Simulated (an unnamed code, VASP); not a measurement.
## Mg3Mn: VASP beside the unnamed code

```
CELL_PARAMETERS angstrom
3.11564 0.00000 0.00000
0.00000 4.93292 0.00000
0.00000 0.00000 5.33656
ATOMIC_POSITIONS crystal
Mn 0.00000 0.00000 0.16772
Mg 0.00000 0.50000 0.84228
Mg 0.50000 0.50000 0.32385
Mg 0.50000 0.00000 0.66615
```

Change from the starting cell: volume scaled by 1.02.

Alike in both runs: task single point; functional PBE; k mesh 9 × 6 × 5; occupations fermi-dirac, width 0.05 eV; collinear spin, ferromagnetic start.

```csv
,VASP,unnamed code
version,VASP 6.6.1,unnamed code
potentials or method,"VASP PAW PBE potentials, release 64 (Mn_pv, Mg)",unnamed-code PAW
plane-wave cutoff (eV),520,420
valence electrons in the cell,19,45
```

|  | VASP | unnamed code | unnamed code less VASP |
| --- | --- | --- | --- |
| gap on the k mesh at the Fermi level (eV) | none | none | - |
| pressure (GPa) | -1.0 | -0.9 | +0.10 |
| largest component of the traceless stress (GPa) | 0.15 | 0.16 | +0.006 |
| rms of the force components (eV/Å) | 0.020 | 0.021 | +0.0008 |
| net moment per atom (μB) | 0.94 | 0.94 | +0.001 |
| size of the moment on the site where the two differ most (μB) | 3.74 | 3.86 | +0.116 |

Site moments also hang on the region over which each program counts them. Atom by atom the forces differ by 0.001 eV/Å (rms over components). A gap of «none» marks a metal or a gap that the smearing closes. The functional is the same, so the differences come from potentials, cutoffs and numerics. The two sets of potentials don't hold the same shells in valence.

How long it took:

|  | VASP | unnamed code |
| --- | --- | --- |
| wall time | not given | 34 s |
| run on | 1 core | 2 threads |
| processor | AMD EPYC 9R45 (Zen 5) | Intel Xeon at 2.5 GHz (Skylake/Cascade Lake) |
| launch command | `mpirun -np 1 vasp_std > vasp.out` | `dft run input.yaml --threads 2 --pin off --max-ram 5120MiB --backend cpu --events-out ev --progress --plain --runs-dir out` |

Each run was timed once on a shared host, so it is rough. A run may also have computed things that aren't shown. The unnamed code was a development build.
